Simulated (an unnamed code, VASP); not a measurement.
# Cross-check of H23C11 (amorphous polyisobutylene at 460 K) between VASP and the unnamed code

Wanted: the spread between two codes on one cell, functional and k mesh. Of the first pair: The structure shown is the start of the unnamed-code relaxation below; VASP solves that cell, so the two are compared at the walk's first step.

Calculated with the unnamed code; plane waves, with VASP 6.6.1 beside it; LDA.

### 1. The starting structure

The cell holds 136 atoms: 44 C and 92 H. Cell: a = 10.141 Å, b = 10.308 Å, c = 10.237 Å, α = 89.2°, β = 93.4°, γ = 93.2°. As first built, before any earlier steps moved the atoms or strained the cell (in the runner's words): 2 polyisobutylene chains of 5 units placed at random, at 0.803 g/cm^3; overlaps pushed apart, then 20 ps at 800 K with MMFF94 bonds, angles, torsions, charges and radii (Halgren, J. Comput. Chem. 17, 490 (1996)) in harmonic and 12-6 forms; charges of ions scaled by 0.8. Snapshot after 30 ps at 460 K and fixed volume.

### 2. The unnamed code: relaxation, LDA

The unnamed code runs on its default PAW (the set named soft_2) files.

The two programs are compared at the cell with which this relaxation starts, whose forces are those of its first step.

input.yaml

```yaml
crystal:
  lattice:
    - [10.13261, -0.28964, -0.30185]
    - [-0.28674, 10.30352, 0.06978]
    - [-0.29883, 0.06978, 10.23267]
  atoms:
    - { symbol: C, position: [0.78476, 0.66019, 0.96458] }
    - { symbol: C, position: [0.91509, 0.73605, 0.97441] }
    - { symbol: C, position: [0.98951, 0.73387, 0.1084] }
    - { symbol: C, position: [0.9035, 0.78745, 0.20882] }
    - { symbol: C, position: [0.11046, 0.82482, 0.10344] }
    - { symbol: C, position: [0.02034, 0.59723, 0.15705] }
    - { symbol: C, position: [0.11753, 0.51087, 0.09738] }
    - { symbol: C, position: [0.08943, 0.49082, 0.95133] }
    - { symbol: C, position: [0.25844, 0.56567, 0.11551] }
    - { symbol: C, position: [0.11827, 0.38016, 0.17272] }
    - { symbol: C, position: [0.99525, 0.29268, 0.19745] }
    - { symbol: C, position: [0.90645, 0.27816, 0.07401] }
    - { symbol: C, position: [0.04505, 0.15892, 0.23001] }
    - { symbol: C, position: [0.93195, 0.342, 0.3194] }
    - { symbol: C, position: [0.78951, 0.30828, 0.34871] }
    - { symbol: C, position: [0.69493, 0.36764, 0.24744] }
    - { symbol: C, position: [0.75668, 0.16292, 0.35371] }
    - { symbol: C, position: [0.75864, 0.37215, 0.47754] }
    - { symbol: C, position: [0.84278, 0.36763, 0.60607] }
    - { symbol: C, position: [0.96309, 0.46152, 0.60722] }
    - { symbol: C, position: [0.88411, 0.23288, 0.64314] }
    - { symbol: C, position: [0.75688, 0.41093, 0.71165] }
    - { symbol: H, position: [0.73789, 0.6669, 0.86497] }
    - { symbol: H, position: [0.71575, 0.69626, 0.03246] }
    - { symbol: H, position: [0.79425, 0.55574, 0.98627] }
    - { symbol: H, position: [0.89983, 0.83952, 0.94998] }
    - { symbol: H, position: [0.97823, 0.70334, 0.89919] }
    - { symbol: H, position: [0.95954, 0.80318, 0.30333] }
    - { symbol: H, position: [0.81805, 0.72094, 0.22724] }
    - { symbol: H, position: [0.86637, 0.88166, 0.17522] }
[... 100 atom lines left out ...]
    - { symbol: H, position: [0.79616, 0.72678, 0.64646] }
    - { symbol: H, position: [0.76678, 0.65896, 0.48713] }
    - { symbol: H, position: [0.84288, 0.8179, 0.5054] }
    - { symbol: H, position: [0.67021, 0.91951, 0.70932] }
    - { symbol: H, position: [0.56287, 0.99408, 0.59117] }
    - { symbol: H, position: [0.73272, 0.99399, 0.56603] }
kpoints:
  mp_grid: { grid: [1, 1, 1] }
hamiltonian:
  xc: lda
scf:
  occupations: { method: fixed }
output:
  forces: true
  eigenvalues: true
  stress: true
relax:
  f_tol: 0.05
  max_steps: 70
```

Launch:

```
$ dft run input.yaml --threads 4 --pin off --max-ram 8192MiB --backend cpu --events-out ev --progress --plain --runs-dir out
```

Numbers of over 12 decimals in the logs are rounded to 6 here.

Log:

```text
Warning: output.stress: scf.convergence.dr2_threshold = 1e-7 eV (the SCF's general default) is looser than the 1.08e-8 eV advised for a printed stress (1e-10 eV for each atom of the cell: 136, of which 108 are counted). What an SCF threshold leaves in a stress goes as its square root, and in the free energy as the threshold itself, and one threshold admits the most on a small cell: [figures from the program's tests c [...]
Engine: dft, x86_64-unknown-linux-gnu
Pseudopotentials: kind: paw
Pseudopotential: C, paw, valence charge 4, recommended cutoff 420 eV (normal), C.paw
Pseudopotential: H, paw, valence charge 1, recommended cutoff 420 eV (normal), H.paw
Functional definition: SPW92
  exchange = slater_x
  correlation = pw_c
Crystal: 136 atoms, lattice volume = 1066.490 Å³
Basis set: ecut = 420 eV, 20839 PW (Γ)
Bands: 270, of which v1, the nominal top of the filled ones, is band 134 counted from 1 (133 counted from 0)
Symmetry: 1 space group operations
Space group: P1 (ITA 1), of the structure as read, at distance tolerance 1.0e-4 Å
k-points: 1
Non-local potential: C, projectors of the file, l = 0: 2, l = 1: 2, l = 2: 1
Non-local potential: H, projectors of the file, l = 0: 2, l = 1: 1
PAW form: soft (Blöchl's): semilocal exchange-correlation on the pseudo side does not see the compensation charge
PAW frozen core: C, regenerated for the run's functional, and the local potential with it (the file was generated under x = pbe(κ = 0.804, μ = 0.219515), c = pbe(β = 0.066725))
PAW one-centre angular grid: C, 110 points (default); XC on 64 Gauss nodes
PAW one-centre angular grid: H, 110 points (default); XC on 64 Gauss nodes
Initial density: superposition of atomic densities (neutral atoms: chi_scale 0, normalization atom), corrected by the library's trained network
Initial wavefunctions: pseudopotential atomic-orbital guess
Functional: x = slater, c = lda
SCF iter   1: F=—  HF=-12145.658793 eV  |F-HF|=—  |Δ(HF+E_count)|=         —  Δρ=9.45e-3  dr2=6.21e-1  ethr=1.77e-3  ⟨swp⟩=4.0  Hψ=918  notcnv=0  defer=132
preconditioner: auto → Resta (q_TF=auto, 2.167 Å⁻¹)  ε∞=2.4  [insulator: Δε(μ)=5.102 eV  Ē_g=15.661 eV  n_scr=180 (ndim 8)  ℏωp=18.6 eV  f_vac=0.165  ε∞_Penn≈2.4]
SCF iter   2: F=—  HF=-12145.495843 eV  |F-HF|=—  |Δ(HF+E_count)|=   1.63e-1  Δρ=4.38e-3  dr2=1.27e-1  ethr=2.32e-4  ⟨swp⟩=2.0  Hψ=313  notcnv=0  defer=134
SCF iter   3: F=—  HF=-12145.462192 eV  |F-HF|=—  |Δ(HF+E_count)|=   3.37e-2  Δρ=9.78e-4  dr2=8.91e-3  ethr=4.74e-5  ⟨swp⟩=2.0  Hψ=245  notcnv=0  defer=134
SCF iter   4: F=—  HF=-12145.461994 eV  |F-HF|=—  |Δ(HF+E_count)|=   1.98e-4  Δρ=2.35e-4  dr2=5.27e-4  ethr=3.32e-6  ⟨swp⟩=2.0  Hψ=406  notcnv=0  defer=134
SCF iter   5: F=—  HF=-12145.462348 eV  |F-HF|=—  |Δ(HF+E_count)|=   3.53e-4  Δρ=6.87e-5  dr2=7.91e-5  ethr=1.97e-7  ⟨swp⟩=2.0  Hψ=241  notcnv=0  defer=134
SCF iter   6: F=-12145.462396 eV  HF=-12145.462385 eV  |F-HF|=1.15e-5  |Δ(HF+E_count)|=   3.73e-5  Δρ=1.82e-5  dr2=7.92e-6  ethr=2.33e-8  ⟨swp⟩=16.0  Hψ=1956  notcnv=0
SCF 1 converged in 6 iterations: F = -12145.462396 eV  dr2 = 7.92e-6
  greatest PAW one-centre occupation: 0.658 electrons in one spin orbital (limit 2), on the C atom at site 88 (counted from 0), in its partial waves of l = 0
relax step   1: F+E_penalty+E_count = -12145.46239648 eV  Δ(F+E_penalty+E_count) = +0.000e0 eV  max|allowed force component| = 3.409e-1 eV/Å  Δτ_max = 0.0000 Å  (6 SCF iters, dr2 threshold 6.25e-5 eV, accepted)
Initial density: handed on by an earlier stage of this run
Initial wavefunctions: those handed on with the density
iter 1 solved again at ethr=7.72e-5 eV; its pass at ethr=3.10e-3 eV (dr2=2.07e-1 eV) is discarded
SCF iter   1: F=—  HF=-12145.594128 eV  |F-HF|=—  |Δ(HF+E_count)|=         —  Δρ=6.00e-3  dr2=2.10e-1  ethr=7.72e-5  ⟨swp⟩=1.0  Hψ=749  notcnv=0  defer=128
preconditioner: auto → Resta (q_TF=auto, 2.167 Å⁻¹)  ε∞=2.4  [insulator: Δε(μ)=5.100 eV  Ē_g=15.615 eV  n_scr=180 (ndim 8)  ℏωp=18.6 eV  f_vac=0.155  ε∞_Penn≈2.4]
[...]
- { symbol: H, position: [0.865009, 0.881069, 0.175878] }
    - { symbol: H, position: [0.175621, 0.817695, 0.195920] }
    - { symbol: H, position: [0.171958, 0.804440, 0.022083] }
    - { symbol: H, position: [0.083532, 0.926184, 0.094275] }
    - { symbol: H, position: [0.925127, 0.540892, 0.156651] }
    - { symbol: H, position: [0.053635, 0.607354, 0.262481] }
    - { symbol: H, position: [0.145241, 0.408764, 0.918108] }
    - { symbol: H, position: [0.124488, 0.577410, 0.895602] }
    - { symbol: H, position: [0.985352, 0.470130, 0.924403] }
    - { symbol: H, position: [0.288527, 0.591395, 0.217986] }
    - { symbol: H, position: [0.329732, 0.493150, 0.086224] }
    - { symbol: H, position: [0.280162, 0.653530, 0.054312] }
    - { symbol: H, position: [0.171964, 0.399933, 0.270618] }
    - { symbol: H, position: [0.188529, 0.320857, 0.121724] }
    - { symbol: H, position: [0.858413, 0.367949174387, 0.044771] }
    - { symbol: H, position: [0.829292, 0.200903, 0.085498] }
    - { symbol: H, position: [0.966045, 0.250629, 0.993159] }
    - { symbol: H, position: [0.966633, 0.089577, 0.258710] }
    - { symbol: H, position: [0.122389, 0.164464, 0.313278] }
    - { symbol: H, position: [0.092235, 0.119751, 0.146020] }
    - { symbol: H, position: [0.994935, 0.307493, 0.404043] }
    - { symbol: H, position: [0.945575, 0.449058, 0.323991] }
    - { symbol: H, position: [0.719329, 0.472577, 0.231867] }
    - { symbol: H, position: [0.689681, 0.319662, 0.153409] }
[...]
- { symbol: C, position: [0.614556, 0.944669, 0.977169] }
    - { symbol: C, position: [0.592413, 0.088061, 0.972355] }
    - { symbol: C, position: [0.448180, 0.125648, 0.959619] }
    - { symbol: C, position: [0.450277, 0.272232, 0.969717] }
    - { symbol: C, position: [0.378478, 0.066252, 0.075488] }
    - { symbol: C, position: [0.389085, 0.073124, 0.827979] }
    - { symbol: C, position: [0.258082, 0.115018, 0.763978] }
    - { symbol: C, position: [0.148379, 0.100805, 0.858830] }
    - { symbol: C, position: [0.267978, 0.255685, 0.715880] }
    - { symbol: C, position: [0.220089, 0.039035, 0.637072] }
    - { symbol: C, position: [0.211438, 0.890183, 0.621818] }
    - { symbol: C, position: [0.127443, 0.865943, 0.495774] }
    - { symbol: C, position: [0.141200, 0.823729, 0.733068] }
    - { symbol: C, position: [0.351916, 0.846557, 0.608662] }
    - { symbol: C, position: [0.388161, 0.708646, 0.578582] }
    - { symbol: C, position: [0.337303, 0.607670, 0.675994] }
    - { symbol: C, position: [0.339773, 0.663944, 0.442406] }
    - { symbol: C, position: [0.539915, 0.706070, 0.594053] }
    - { symbol: C, position: [0.635566, 0.806397, 0.531753] }
    - { symbol: C, position: [0.601808, 0.832544, 0.387811] }
    - { symbol: C, position: [0.770076, 0.748324, 0.543571] }
    - { symbol: C, position: [0.651930, 0.934223, 0.604588] }
[...]
- { symbol: H, position: [0.510183, 0.884682, 0.371562] }
    - { symbol: H, position: [0.589530, 0.741475, 0.331961] }
    - { symbol: H, position: [0.799635, 0.725396, 0.646632] }
    - { symbol: H, position: [0.769663, 0.657933, 0.487153] }
    - { symbol: H, position: [0.846788, 0.816622, 0.505772] }
    - { symbol: H, position: [0.672670, 0.917652, 0.710442] }
    - { symbol: H, position: [0.565199, 0.993563, 0.592365] }
    - { symbol: H, position: [0.736723, 0.992364, 0.567780] }
```

The job ended after 19 s (4 threads of Intel Xeon Platinum 8259CL at 2.50GHz (Skylake/Cascade Lake), shared host; peak memory 1.1 GiB).

### 3. VASP: single point, LDA, start cell, pair 1

The same cell, functional (in two slightly different forms) and mesh now go to VASP, with its own data sets.

Lines of VASP's logs that name or quote its potential files are left out.

INCAR

```
SYSTEM = H23C11
PREC = Accurate
ENCUT = 520
EDIFF = 1E-06
NELM = 120
ISMEAR = 0
SIGMA = 0.01
LREAL = Auto
ALGO = Normal
GGA = CA
NBANDS = 229
LORBIT = 11
LWAVE = .FALSE.
LCHARG = .FALSE.
ISIF = 2
LASPH = .TRUE.
GGA_COMPAT = .FALSE.
EFERMI = MIDGAP
```

POSCAR

```
H23C11
1.0
   10.1326100000     -0.2896400000     -0.3018500000
   -0.2867400000     10.3035200000      0.0697800000
   -0.2988300000      0.0697800000     10.2326700000
C H
44 92
Direct
    0.7847581258      0.6601907961      0.9645782700
    0.9150890456      0.7360544529      0.9744140824
    0.9895102548      0.7338693883      0.1083953909
    0.9034982107      0.7874510706      0.2088186758
    0.1104573347      0.8248224584      0.1034417640
    0.0203383509      0.5972261604      0.1570523324
    0.1175300059      0.5108687531      0.0973771274
    0.0894265970      0.4908242744      0.9513297801
    0.2584444776      0.5656703555      0.1155064111
    0.1182736837      0.3801617778      0.1727186768
    0.9952543725      0.2926754866      0.1974454993
    0.9064470187      0.2781553317      0.0740081869
    0.0450526970      0.1589164683      0.2300093686
    0.9319527098      0.3420037857      0.3194029419
    0.7895102536      0.3082772670      0.3487068460
    0.6949306719      0.3676426203      0.2474437973
    0.7566773823      0.1629231470      0.3537135753
    0.7586409471      0.3721456258      0.4775417802
    0.8427766973      0.3676326257      0.6060723879
    0.9630877251      0.4615196333      0.6072220828
    0.8841123148      0.2328812019      0.6431379935
    0.7568823654      0.4109337780      0.7116510141
    0.6132880051      0.9446075042      0.9766469819
    0.5909652571      0.0879490857      0.9728004300
    0.4480309849      0.1252313200      0.9607951308
    0.4499069938      0.2717319806      0.9718424388
    0.3791766878      0.0649383807      0.0763948298
    0.3892338815      0.0732844117      0.8290384094
    0.2595855413      0.1156769886      0.7653509744
    0.1511332219      0.1026961999      0.8604453600
[... 100 atom lines left out ...]
    0.7961599535      0.7267797635      0.6464594471
    0.7667836734      0.6589591791      0.4871330240
    0.8428778507      0.8179015147      0.5053959046
    0.6702051394      0.9195131241      0.7093200304
    0.5628658516      0.9940754918      0.5911687242
    0.7327198695      0.9939930553      0.5660312174
```

KPOINTS

```
Automatic mesh
0
Gamma
1 1 1
0 0 0
```

Potentials, in the order of the species: C and H (LDA family, release 64).

Launch:

```
$ export OMP_NUM_THREADS=3
$ mpirun -np 1 vasp_gam
```

Log:

```text
[banner, memory and clock lines left out]
running    1 mpi-ranks, on    1 nodes
[...]
Offloading initialized ...    1 GPUs detected
[...]
LDA part: xc-table for (Slater(with rela. corr.)+CA(PZ))
 , standard interpolation
 POSCAR, INCAR and KPOINTS ok, starting setup
[...]
entering main loop
       N       E                     dE             d eps       ncg     rms          rms(c)
DAV:   1     0.144062072029E+04    0.14406E+04   -0.13490E+05   466   0.108E+03
DAV:   2    -0.683263364291E+03   -0.21239E+04   -0.20045E+04   583   0.248E+02
DAV:   3    -0.864952660167E+03   -0.18169E+03   -0.18011E+03   596   0.723E+01
DAV:   4    -0.869423570894E+03   -0.44709E+01   -0.44589E+01   588   0.131E+01
[...]
DAV:  16    -0.783161902589E+03   -0.10008E-04   -0.19961E-05   556   0.153E-02    0.101E-02
DAV:  17    -0.783161903719E+03   -0.11308E-05   -0.19566E-05   588   0.119E-02    0.443E-03
DAV:  18    -0.783161904375E+03   -0.65580E-06   -0.54777E-06   540   0.512E-03
   1 F= -.78316190E+03 E0= -.78316190E+03  d E =0.000000E+00
```

Parts of OUTCAR (step 3):

```text
  FREE ENERGIE OF THE ION-ELECTRON SYSTEM (eV)
  ---------------------------------------------------
  free  energy   TOTEN  =      -783.1619043753 eV

  energy  without entropy=     -783.1619043753  energy(sigma->0) =     -783.16190438
```

The run ends at a pressure of 1.33 GPa, with forces up to 0.39 eV/Å.

[end of part 1 of 2]

[Lines on the potential files, build, host, timing and source positions are cut from VASP's logs without a mark.]

[Logs are printed without paths, hosts, clocks, repeated set-up lines and the standing remarks that a program may print on its own settings, such as how far it seeks lower states.]

[Hosts, paths, dates, database ids (printed as entryN), source tags and the programs' standing remarks are cut or masked in the printed files.]

[VASP runs that did not converge can be left out without a line of their own.]

[The MMFF94 radii named for the starting cell were scaled by 0.96; in molecules described by MMFF94, hydrogen bound to N, O or S took a small fixed 12-6 site in their place.]
